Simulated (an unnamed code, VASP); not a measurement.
**CsI in two plane-wave programs**

One calculation is typed for both programs; each brings its own data sets and cutoff. How far apart do they land? The cell is taken from a series of VASP runs on this material, whose earlier steps may have relaxed, scaled or displaced it; both programs get it as it stands. Other levels of theory on this material are compared in a session of their own.

Calculated with the unnamed code; plane waves, with VASP 6.6.1 beside it; band structure at r2SCAN and band structure at LDA, spin-orbit coupling.

### 1. Set-up

Symmetry: Pm-3m, No. 221, cubic system. The conventional cell has a = 4.567 Å, b = 4.567 Å, c = 4.567 Å, α = 90.00°, β = 90.00°, γ = 90.00°. Nearest to Cs lie 8 I at 3.95 Å. I has 8 Cs at 3.95 Å nearest. Farther neighbours and most contacts between anions are not listed.

As a file:

```cif
data_structure
_symmetry_space_group_name_H-M 'Pm-3m'
_symmetry_Int_Tables_number 221
_cell_length_a 4.5667
_cell_length_b 4.5667
_cell_length_c 4.5667
_cell_angle_alpha 90.000
_cell_angle_beta 90.000
_cell_angle_gamma 90.000
_cell_volume 95.24
loop_
_atom_site_label
_atom_site_type_symbol
_atom_site_symmetry_multiplicity
_atom_site_Wyckoff_symbol
_atom_site_fract_x
_atom_site_fract_y
_atom_site_fract_z
_atom_site_occupancy
Cs1 Cs 1 a 0.00000 0.00000 0.00000 1
I1 I 1 b 0.50000 0.50000 0.50000 1
```

### 2. VASP: band structure, r2SCAN

Levels along a path test the potential and the projectors away from the mesh points.

Lines of VASP's logs that name or quote its potential files are left out.

Input file INCAR:

```
SYSTEM = CsI
PREC = Accurate
ENCUT = 350
EDIFF = 1E-06
NELM = 100
ISMEAR = 0
SIGMA = 0.03
LREAL = .FALSE.
ALGO = Normal
METAGGA = R2SCAN
LASPH = .TRUE.
NBANDS = 20
LORBIT = 11
LWAVE = .FALSE.
LCHARG = .FALSE.
KPAR = 4
```

Input file POSCAR:

```
CsI
1.0
    4.5667000000      0.0000000000      0.0000000000
    0.0000000000      4.5667000000      0.0000000000
    0.0000000000      0.0000000000      4.5667000000
Cs I
1 1
Direct
    0.0000000000      0.0000000000      0.0000000000
    0.5000000000      0.5000000000      0.5000000000
```

Input file KPOINTS:

```
Automatic mesh
0
Gamma
6 6 6
0 0 0
```

Input file KPOINTS_OPT:

```
Line mode
10
Line-mode
Reciprocal
  0.00000000   0.00000000   0.00000000 GAMMA
  0.00000000   0.50000000   0.00000000 X

  0.00000000   0.50000000   0.00000000 X
  0.50000000   0.50000000   0.00000000 M

  0.50000000   0.50000000   0.00000000 M
  0.00000000   0.00000000   0.00000000 GAMMA

  0.00000000   0.00000000   0.00000000 GAMMA
  0.50000000   0.50000000   0.50000000 R

  0.50000000   0.50000000   0.50000000 R
  0.00000000   0.50000000   0.00000000 X

  0.50000000   0.50000000   0.00000000 M
  0.50000000   0.50000000   0.50000000 R
```

The projector-augmented-wave data sets are Cs_sv and I (PBE family, release 64).

Command:

```console
mpirun -np 4 vasp_std
```

Numbers of over 12 decimals in the logs are rounded to 6 here.

What it wrote:

```text
[banner, memory and clock lines left out]
running    4 mpi-ranks, on    1 nodes
 distrk:  each k-point on    1 cores,    4 groups
 distr:  one band on    1 cores,    1 groups

 POSCAR found type information on POSCAR CsI
 POSCAR found :  2 types and       2 ions
|                                                                             |
|               ----> ADVICE to this user running VASP <----                  |
|                                                                             |
|     You enforced a specific xc type in the INCAR file but a different       |
|     [... a line on the potential file left out ...]
|     I HOPE YOU KNOW WHAT YOU ARE DOING!                                     |
|                                                                             |

 LDA part: xc-table for (None), standard interpolation
 POSCAR, INCAR and KPOINTS ok, starting setup
 FFT: planning ... GRIDC
 FFT: planning ... GRID_SOFT
 FFT: planning ... GRID
 WAVECAR not read
 entering main loop
       N       E                     dE             d eps       ncg     rms          rms(c)
DAV:   1     0.181680402246E+02    0.18168E+02   -0.49327E+03   800   0.506E+02
DAV:   2    -0.507778969785E+02   -0.68946E+02   -0.64032E+02  1064   0.109E+02
DAV:   3    -0.562309071595E+02   -0.54530E+01   -0.54296E+01   992   0.314E+01
DAV:   4    -0.562934543415E+02   -0.62547E-01   -0.62540E-01  1036   0.400E+00
DAV:   5    -0.562940247138E+02   -0.57037E-03   -0.57037E-03   964   0.327E-01    0.211E+00
DAV:   6    -0.531478883517E+02    0.31461E+01   -0.37938E-01   856   0.365E+00    0.192E+00
DAV:   7    -0.531135215960E+02    0.34367E-01   -0.15263E-01   976   0.190E+00    0.636E-01
DAV:   8    -0.531131788738E+02    0.34272E-03   -0.18759E-02   900   0.723E-01    0.666E-01
DAV:   9    -0.531159255702E+02   -0.27467E-02   -0.38571E-03   896   0.367E-01    0.146E-01
DAV:  10    -0.531151513961E+02    0.77417E-03   -0.89260E-04   904   0.143E-01    0.637E-02
DAV:  11    -0.531152584783E+02   -0.10708E-03   -0.24473E-04   904   0.768E-02    0.309E-02
DAV:  12    -0.531152562942E+02    0.21841E-05   -0.78013E-06   912   0.133E-02    0.897E-03
DAV:  13    -0.531152568171E+02   -0.52298E-06   -0.49897E-07   752   0.377E-03
   1 F= -.53115257E+02 E0= -.53115257E+02  d E =-.199470E-14
 Start KPOINTS_OPT (optional k-point list driver)
k-point batch [1-20\60]
       N       E                     dE             ncg
DAV:   1    -0.510617737356E+03   -0.51317E+04      800
DAV:   2    -0.194333645067E+04   -0.14327E+04     1048
DAV:   3    -0.205247585662E+04   -0.10914E+03      972
DAV:   4    -0.205380298417E+04   -0.13271E+01     1040
DAV:   5    -0.205381254083E+04   -0.95567E-02      916
DAV:   6    -0.205381284032E+04   -0.29949E-03     1096
DAV:   7    -0.205381284343E+04   -0.31108E-05      792
DAV:   8    -0.205381284353E+04   -0.98315E-07      668
[...]
k-point batch [41-60\60]
       N       E                     dE             ncg
DAV:   1    -0.672339485225E+03   -0.84847E+04      800
DAV:   2    -0.201441854630E+04   -0.13421E+04     1072
DAV:   3    -0.211275877205E+04   -0.98340E+02     1036
DAV:   4    -0.211393460240E+04   -0.11758E+01     1104
DAV:   5    -0.211393988696E+04   -0.52846E-02      980
DAV:   6    -0.211394004413E+04   -0.15717E-03     1140
DAV:   7    -0.211394004514E+04   -0.10116E-05      872
DAV:   8    -0.211394004517E+04   -0.30909E-07      624
```

Parts of OUTCAR (step 2):

```text
ion  position               nearest neighbor table
   1  0.000  0.000  0.000-
   2  0.500  0.500  0.500-

  LATTYP: Found a simple cubic cell.
 ALAT       =     4.5667000000

 Subroutine GETGRP returns: Found 48 space group operations
 (whereof 48 operations were pure point group operations)

The static configuration has the point symmetry O_h .

 Found     20 irreducible k-points:

   k-points           NKPTS =     20   k-points in BZ     NKDIM =     20   number of bands    NBANDS=     20

   dimension x,y,z NGX =    28 NGY =   28 NGZ =   28
   dimension x,y,z NGXF=    56 NGYF=   56 NGZF=   56

   ENCUT  =  350.0 eV  25.72 Ry    5.07 a.u.   6.97  6.97  6.97*2*pi/ulx,y,z

   NELECT =      16.0000    total number of electrons

 k-points in reciprocal lattice and weights: Automatic mesh
   0.00000000  0.00000000  0.00000000       0.005
   0.16666667  0.00000000  0.00000000       0.028
   0.33333333  0.00000000  0.00000000       0.028
   0.50000000  0.00000000  0.00000000       0.014
   0.16666667  0.16666667  0.00000000       0.056
   0.33333333  0.16666667  0.00000000       0.111
   0.50000000  0.16666667  0.00000000       0.056
   0.33333333  0.33333333  0.00000000       0.056
   0.50000000  0.33333333  0.00000000       0.056
[...]
0.50000000  0.50000000  0.33333333       0.028
   0.50000000  0.50000000  0.50000000       0.005

 average (electrostatic) potential at core
       1 -54.8118       2 -98.0976

 E-fermi :   0.6634

 k-point     1 :       0.0000    0.0000    0.0000
  band No.  band energies     occupation
    ...
      4      -6.7773      2.00000
      5      -6.7773      2.00000
      6       0.4239      2.00000
      7       0.4239      2.00000
      8       0.4239      2.00000
      9       5.1098      0.00000
     10       5.1225      0.00000
     11       5.1225      0.00000
     12       8.9128      0.00000
     13       8.9128      0.00000
    ...

 k-point     2 :       0.1667    0.0000    0.0000
  band No.  band energies     occupation
    ...
      4      -6.7614      2.00000
      5      -6.7614      2.00000
      6      -0.0322      2.00000
      7       0.3873      2.00000
      8       0.3873      2.00000
      9       5.2939      0.00000
     10       5.5994      0.00000
     11       5.8274      0.00000
     12       8.8317      0.00000
     13       8.8317      0.00000
    ...

 k-point     3 :       0.3333    0.0000    0.0000
  band No.  band energies     occupation
    ...
      4      -6.7292      2.00000
      5      -6.7292      2.00000
      6      -0.7426      2.00000
      7       0.3119      2.00000
      8       0.3119      2.00000
      9       5.7645      0.00000
     10       6.7929      0.00000
     11       7.1627      0.00000
     12       8.6218      0.00000
     13       8.8702      0.00000
    ...

  Total        0.2211194      0.2211194      0.2211194     -0.0000000      0.0000000     -0.0000000
  in kB        3.7198898      3.7198898      3.7198898     -0.0000000      0.0000000     -0.0000000
  external PRESSURE =       3.7198898 kB  Pullay stress =       0.0000000 kB

  energy-cutoff  :      350.00
  volume of cell :       95.24
      direct lattice vectors                 reciprocal lattice vectors
     4.566700000  0.000000000  0.000000000     0.218976504  0.000000000  0.000000000
     0.000000000  4.566700000  0.000000000     0.000000000  0.218976504  0.000000000
     0.000000000  0.000000000  4.566700000     0.000000000  0.000000000  0.218976504

 POSITION                                       TOTAL-FORCE (eV/Angst)
 -----------------------------------------------------------------------------------
      0.00000      0.00000      0.00000         0.000000      0.000000      0.000000
      2.28335      2.28335      2.28335         0.000000      0.000000      0.000000
 -----------------------------------------------------------------------------------
    total drift:                               -0.000000      0.000000      0.000000

  FREE ENERGIE OF THE ION-ELECTRON SYSTEM (eV)
  ---------------------------------------------------
  free  energy   TOTEN  =       -53.1152568171 eV

  energy  without entropy=      -53.1152568171  energy(sigma->0) =      -53.11525682

 total charge
# of ion       s       p       d       tot
------------------------------------------
    1        1.864   4.719   0.026   6.610
    2        1.494   2.885   0.002   4.381
--------------------------------------------------
tot          3.358   7.605   0.028  10.991

[... 3 further parts left out ...]
```

The run ends at a pressure of 0.37 GPa.

### 3. The unnamed code: band structure, r2SCAN

The unnamed code runs on its default PAW (the set named soft_2) files.

The same cell, functional, mesh and smearing now go to the unnamed code, which takes its cutoff from its data sets.

Input file input.yaml:

```yaml
crystal:
  lattice:
    - [4.5667, 0.0, 0.0]
    - [0.0, 4.5667, 0.0]
    - [0.0, 0.0, 4.5667]
  atoms:
    - { symbol: Cs, position: [0.0, 0.0, 0.0] }
    - { symbol: I, position: [0.5, 0.5, 0.5] }
hamiltonian:
  xc: r2scan
  pseudopotentials: { kind: paw }
kpoints:
  mp_grid: { grid: [6, 6, 6] }
  band_path:
    path:
      - [0.0, 0.0, 0.0]
      - [0.0, 0.11111, 0.0]
      - [0.0, 0.22222, 0.0]
      - [0.0, 0.33333, 0.0]
      - [0.0, 0.44444, 0.0]
      - [0.0, 0.5, 0.0]
      - [0.11111, 0.5, 0.0]
      - [0.22222, 0.5, 0.0]
      - [0.33333, 0.5, 0.0]
      - [0.44444, 0.5, 0.0]
      - [0.5, 0.5, 0.0]
      - [0.38889, 0.38889, 0.0]
      - [0.27778, 0.27778, 0.0]
      - [0.16667, 0.16667, 0.0]
      - [0.05556, 0.05556, 0.0]
      - [0.0, 0.0, 0.0]
      - [0.11111, 0.11111, 0.11111]
      - [0.22222, 0.22222, 0.22222]
      - [0.33333, 0.33333, 0.33333]
      - [0.44444, 0.44444, 0.44444]
      - [0.5, 0.5, 0.5]
      - [0.38889, 0.5, 0.38889]
      - [0.27778, 0.5, 0.27778]
      - [0.16667, 0.5, 0.16667]
      - [0.05556, 0.5, 0.05556]
      - [0.5, 0.5, 0.0]
      - [0.5, 0.5, 0.11111]
      - [0.5, 0.5, 0.22222]
      - [0.5, 0.5, 0.33333]
      - [0.5, 0.5, 0.5]
    npoints: 1
scf:
  occupations: { method: gaussian, width: 0.03 }
  n_extra_bands: 7
output:
  forces: true
  stress: true
  eigenvalues: true
  write_density: true
  write_potential: true
  elf: true
  volumetric_format: npy
```

Command:

```console
dft run input.yaml --threads 2 --pin off --max-ram 4608MiB --backend cpu --events-out ev --progress --plain --runs-dir out
```

What it wrote:

```text
scf.n_extra_bands = 7 over 13 filled bands (N_el = 26.0): the run solves 20 bands
Engine: dft, aarch64-unknown-linux-gnu
Pseudopotentials: kind: paw
Pseudopotential: Cs, paw, valence charge 9, recommended cutoff 500 eV (meta_gga), Cs.paw
Pseudopotential: I, paw, valence charge 17, recommended cutoff 500 eV (meta_gga), I.paw
Functional definition: r2SCAN
  parameter k0 = 0.174
  parameter k1 = 0.065
  parameter a1 = 4.9479
  exchange = r2scan_x(k0 = k0, k1 = k1, a1 = a1)
  correlation = r2scan_c
Crystal: 2 atoms, lattice volume = 95.237 Å³
Basis set: ecut = 500 eV, 2469 PW (Γ), exchange–correlation on 144×144×144 points (64 copies of the dense FFT grid, shifted against one another)
Bands: 20, of which v1, the nominal top of the filled ones, is band 13 counted from 1 (12 counted from 0)
Symmetry: 48 space group operations
Space group: Pm-3m (ITA 221), of the structure as read, at distance tolerance 4.6e-5 Å
k-points: 20 of 216
Non-local potential: Cs, projectors of the file, l = 0: 3, l = 1: 2, l = 2: 2, l = 3: 2
Non-local potential: I, projectors of the file, l = 0: 2, l = 1: 2, l = 2: 2, l = 3: 2
PAW form: soft (Blöchl's): semilocal exchange-correlation on the pseudo side does not see the compensation charge
PAW frozen core: Cs, regenerated for the run's functional (the file was generated under x = pbe(κ = 0.804, μ = 0.219515), c = pbe(β = 0.066725))
PAW frozen core: I, regenerated for the run's functional (the file was generated under x = pbe(κ = 0.804, μ = 0.219515), c = pbe(β = 0.066725))
PAW one-centre angular grid: Cs, 302 points (default); XC on 160 Gauss nodes
PAW one-centre angular grid: I, 590 points (default); XC on 160 Gauss nodes
Initial density: superposition of atomic densities (neutral atoms: chi_scale 0, normalization atom), corrected by the library's trained network
Initial wavefunctions: pseudopotential atomic-orbital guess
Functional: x = r2scan, c = r2scan; τ floored in thin density (d = 2e-4 eV/Å³)
SCF iter   1: F=—  HF=-13217.492509 eV  |F-HF|=—  |Δ(HF+E_count)|=         —  Δρ=2.52e-3  dr2=6.64e-3  dr2_τ=6.72e-4  ethr=1.77e-3  ⟨swp⟩=8.7  Hψ=2367  notcnv=0
preconditioner: auto → Resta (q_TF=auto, 2.197 Å⁻¹)  ε∞=2.3  [insulator: Δε(μ)=4.658 eV  Ē_g=12.603 eV  σ=0.030 eV  W_gap=1.00  n_scr=18 (ndim 8)  ℏωp=14.2 eV  f_vac=0.023  D(μ)=0.00/eV (n_scr^D=0)  ε∞_Penn≈2.3]
SCF iter   2: F=—  HF=-13217.505094 eV  |F-HF|=—  |Δ(HF+E_count)|=   1.26e-2  Δρ=1.17e-3  dr2=1.52e-3  dr2_τ=7.49e-5  ethr=2.55e-5  ⟨swp⟩=3.0  Hψ=905  notcnv=0  defer=33
SCF iter   3: F=—  HF=-13217.504756 eV  |F-HF|=—  |Δ(HF+E_count)|=   3.38e-4  Δρ=2.42e-4  dr2=4.09e-5  dr2_τ=7.00e-6  ethr=5.83e-6  ⟨swp⟩=2.9  Hψ=719  notcnv=0  defer=33
SCF iter   4: F=—  HF=-13217.504790 eV  |F-HF|=—  |Δ(HF+E_count)|=   3.45e-5  Δρ=6.01e-5  dr2=3.25e-6  dr2_τ=1.05e-7  ethr=1.57e-7  ⟨swp⟩=2.0  Hψ=527  notcnv=0  defer=33
iter 5 did not close the SCF: its close was put off for the readings that it lacked (scf_convergence_deferred on its scf_iter line)
SCF iter   5: F=-13217.504793 eV  HF=-13217.504793 eV  |F-HF|=3.98e-8  |Δ(HF+E_count)|=   2.60e-6  Δρ=7.47e-6  dr2=6.14e-8  dr2_τ=1.77e-9  ethr=1.25e-8  ⟨swp⟩=2.4  Hψ=523  notcnv=0  defer=33
SCF iter   6: F=-13217.504793 eV  HF=-13217.504793 eV  |F-HF|=1.01e-9  |Δ(HF+E_count)|=   5.53e-8  Δρ=1.27e-6  dr2=1.57e-9  dr2_τ=2.08e-10  ethr=2.36e-10  ⟨swp⟩=12.1  Hψ=2786  notcnv=0
SCF 1 converged in 6 iterations: F = -13217.504793 eV  dr2 = 1.57e-9
  greatest PAW one-centre occupation: 0.999 electrons in one spin orbital (limit 2), on the I atom at site 1 (counted from 0), in its partial waves of l = 2
NSCF: frozen V_eff on 30 k-points
SCF converged after 6 iterations
Free energy (F): -13217.504793 eV
Harris-Foulkes:  -13217.504793 eV  (|F-HF|=1.01e-9)
Internal energy: -13217.504793 eV  (E = F + TS)
E sigma→0 (E₀):  -13217.504793 eV
Fermi energy:    5.985090 eV
--- Per-component energies (eV) ---
  E_band       = -453.609029
  E_kinetic    = 331.641931
  E_local      = -2446.671201  (includes V_loc(G=0)·N_el)
  E_nonlocal   = -60.798624
  E_hartree    = 1217.268666
  E_xc         = -284.300042
  E_vxc        = -278.461491  (∫ρ·V_xc dr)
  E_paw        = -9932.778315  (= ΣΔE_a)
  E_vpaw       = -448.729039  (= ΣTr[D̂ρ^β])
  E_aug_tail   = -0.000032  (compensation charges beyond the density's cutoff)
  E_vtau       = 14.872048  (kinetic-family band-sum trace: ∫τ·v_τ [+ j·A + Jᵃ·Aᵃ] dr)
  E_ewald      = -2041.990108
  E_core_change = 0.122932  (= ΣΔE_core)
  E_smearing   = -0.000000  (= −TS)
  E_closure    = 0.000000  (closes the sum)
  Σ components = -13217.504793   (vs F -13217.504793, Δ=0.00e0)
--- Forces (eV/Å), atoms counted from 1 ---
  atom   1  Cs    -0.00000000     0.00000000     0.00000000
  atom   2  I      0.00000000     0.00000000     0.00000000
  max |Σ_I F_I| component: 6.44e-30 eV/Å
--- Stress (GPa, compression-positive) ---
        0.377882       0.000000       0.000000
        0.000000       0.377882       0.000000
        0.000000       0.000000       0.377882
  P = ⅓ Tr σ = 0.3779 GPa (3.779 kbar)
--- Band table (eV; the first three rows and the last of 20) ---
  k-point 0: bands = [... 9 lower, -3.6027, 3.5908, 3.5908, 3.5908, 8.2939, 8.3021, 8.3021, 12.1053, ... 3 higher]
  k-point 1: bands = [... 9 lower, -3.5867, 3.1372, 3.5553, 3.5553, 8.4717, 8.7791, 9.0053, 12.0082, ... 3 higher]
  k-point 2: bands = [... 9 lower, -3.5544, 2.4295, 3.4819, 3.4819, 8.9392, 9.9714, 10.3359, 11.7069, ... 3 higher]
  k-point 19: bands = [... 9 lower, -3.8538, 2.3655, 2.3655, 2.3655, 11.4348, 11.4348, 11.4348, 12.2248, ... 3 higher]
```

Wall time 9.3 s (2 threads of Arm Neoverse N1, shared host); peak memory 0.56 GiB.

Reading the cycles: dr2 is the Hartree energy of the density residual (eV), the measure of convergence; HF is the Harris–Foulkes estimate of the energy, which meets the free energy F at convergence.

### 4. Differences

Known differences besides the potentials themselves: VASP keeps PBE cores, the unnamed code makes them for the functional; the data sets hold 26 valence electrons in the unnamed code (default PAW (the set named soft_2) files) and 16 in VASP; the cutoff is 500 eV in the unnamed code and 350 eV in VASP. Total energies have different zeros and are not compared.

Both answers:

| quantity | unnamed code | VASP | difference |
| --- | --- | --- | --- |
| pressure (GPa) | 0.38 | 0.37 | +0.01 |
| gap over the path points (eV) | 4.618 | 4.598 | +0.020 |

Levels at points of the path, from each program's valence-band top (eV; 4 filled, then empty):

| k (reciprocal lattice) | unnamed code | VASP |
| --- | --- | --- |
| 0.000 0.000 0.000 | -7.28 -0.09 -0.09 -0.09 4.62 4.63 4.63 | -7.29 -0.09 -0.09 -0.09 4.60 4.61 4.61 |
| 0.000 0.111 0.000 | -7.27 -0.31 -0.10 -0.10 4.70 4.84 4.96 | -7.28 -0.31 -0.10 -0.10 4.69 4.82 4.95 |
| 0.000 0.222 0.000 | -7.25 -0.79 -0.14 -0.14 4.92 5.45 5.76 | -7.26 -0.80 -0.15 -0.15 4.91 5.43 5.75 |
| 0.000 0.333 0.000 | -7.23 -1.25 -0.19 -0.19 5.26 6.29 6.66 | -7.24 -1.25 -0.20 -0.20 5.25 6.28 6.65 |
| 0.000 0.444 0.000 | -7.22 -1.51 -0.23 -0.23 5.61 7.03 7.28 | -7.23 -1.52 -0.23 -0.23 5.59 7.02 7.26 |
| 0.000 0.500 0.000 | -7.21 -1.54 -0.23 -0.23 5.67 7.16 7.27 | -7.22 -1.55 -0.24 -0.24 5.66 7.15 7.34 |
| 0.111 0.500 0.000 | -7.21 -1.47 -0.32 -0.21 5.72 6.84 7.20 | -7.22 -1.48 -0.33 -0.21 5.71 6.84 7.19 |
| 0.222 0.500 0.000 | -7.20 -1.27 -0.53 -0.14 5.56 6.28 7.35 | -7.21 -1.28 -0.54 -0.14 5.55 6.27 7.36 |
| 0.333 0.500 0.000 | -7.18 -1.04 -0.74 -0.06 5.12 5.82 7.00 | -7.20 -1.05 -0.74 -0.06 5.11 5.80 6.99 |
| 0.444 0.500 0.000 | -7.18 -0.89 -0.86 -0.01 4.82 5.57 6.72 | -7.19 -0.90 -0.86 -0.01 4.80 5.55 6.71 |

Among the levels compared at these points, filled levels agree within 11 meV and empty ones within 71 meV. The unnamed code's pressure holds a Pulay correction of 0.01 GPa; VASP's holds none.

(Part 1 of 2 ends here.)

[Lines on the potential files, build, host, timing and source positions are cut from VASP's logs without a mark.]

[Logs are printed without paths, hosts, clocks, repeated set-up lines and the standing remarks that a program may print on its own settings, such as how far it seeks lower states.]

[Hosts, paths, dates, database ids (printed as entryN), source tags and the programs' standing remarks are cut or masked in the printed files.]
